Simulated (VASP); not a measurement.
A run of VASP 6.6.1 is set up as follows.

The input INCAR:

```
PREC = Accurate
ENCUT = 520
EDIFF = 1E-6
ISMEAR = -1
SIGMA = 0.02
LREAL = False
LASPH = True
NELM = 100
ALGO = Normal
ISIF = 2
LWAVE = False
LCHARG = True
GGA = CA
LELF = True
LVHAR = True
NBANDS = 14
```

File KPOINTS:

```
regular mesh
0
Gamma
  6 6 6
```

Contents of POSCAR:

```
Li3Mg
1.0
    4.2216445246      0.0000000000      0.0000000000
    0.0000000000      4.2216445246      0.0000000000
    0.0000000000      0.0000000000      4.2216445246
Li Mg
3 1
Direct
    0.5000000000      0.5000000000      0.0000000000
    0.5000000000      0.0000000000      0.5000000000
    0.0000000000      0.5000000000      0.5000000000
    0.0000000000      0.0000000000      0.0000000000
```

Potentials or basis: VASP PAW LDA potentials, release 64 (Li_sv, Mg).

Command:

```sh
$ cat potpaw_LDA.64/Li_sv/POTCAR potpaw_LDA.64/Mg/POTCAR > POTCAR
$ mpirun -np 1 vasp_std > vasp.out
```

Task: Predict the band gap on the k mesh.

Result: None (metal or under the smearing width).

The LDA single point behind this (4 atoms in its input) took 11 s of wall time on one MPI rank of AMD EPYC 9R45 (Zen 5). The host was shared with other jobs, which can slow a run.
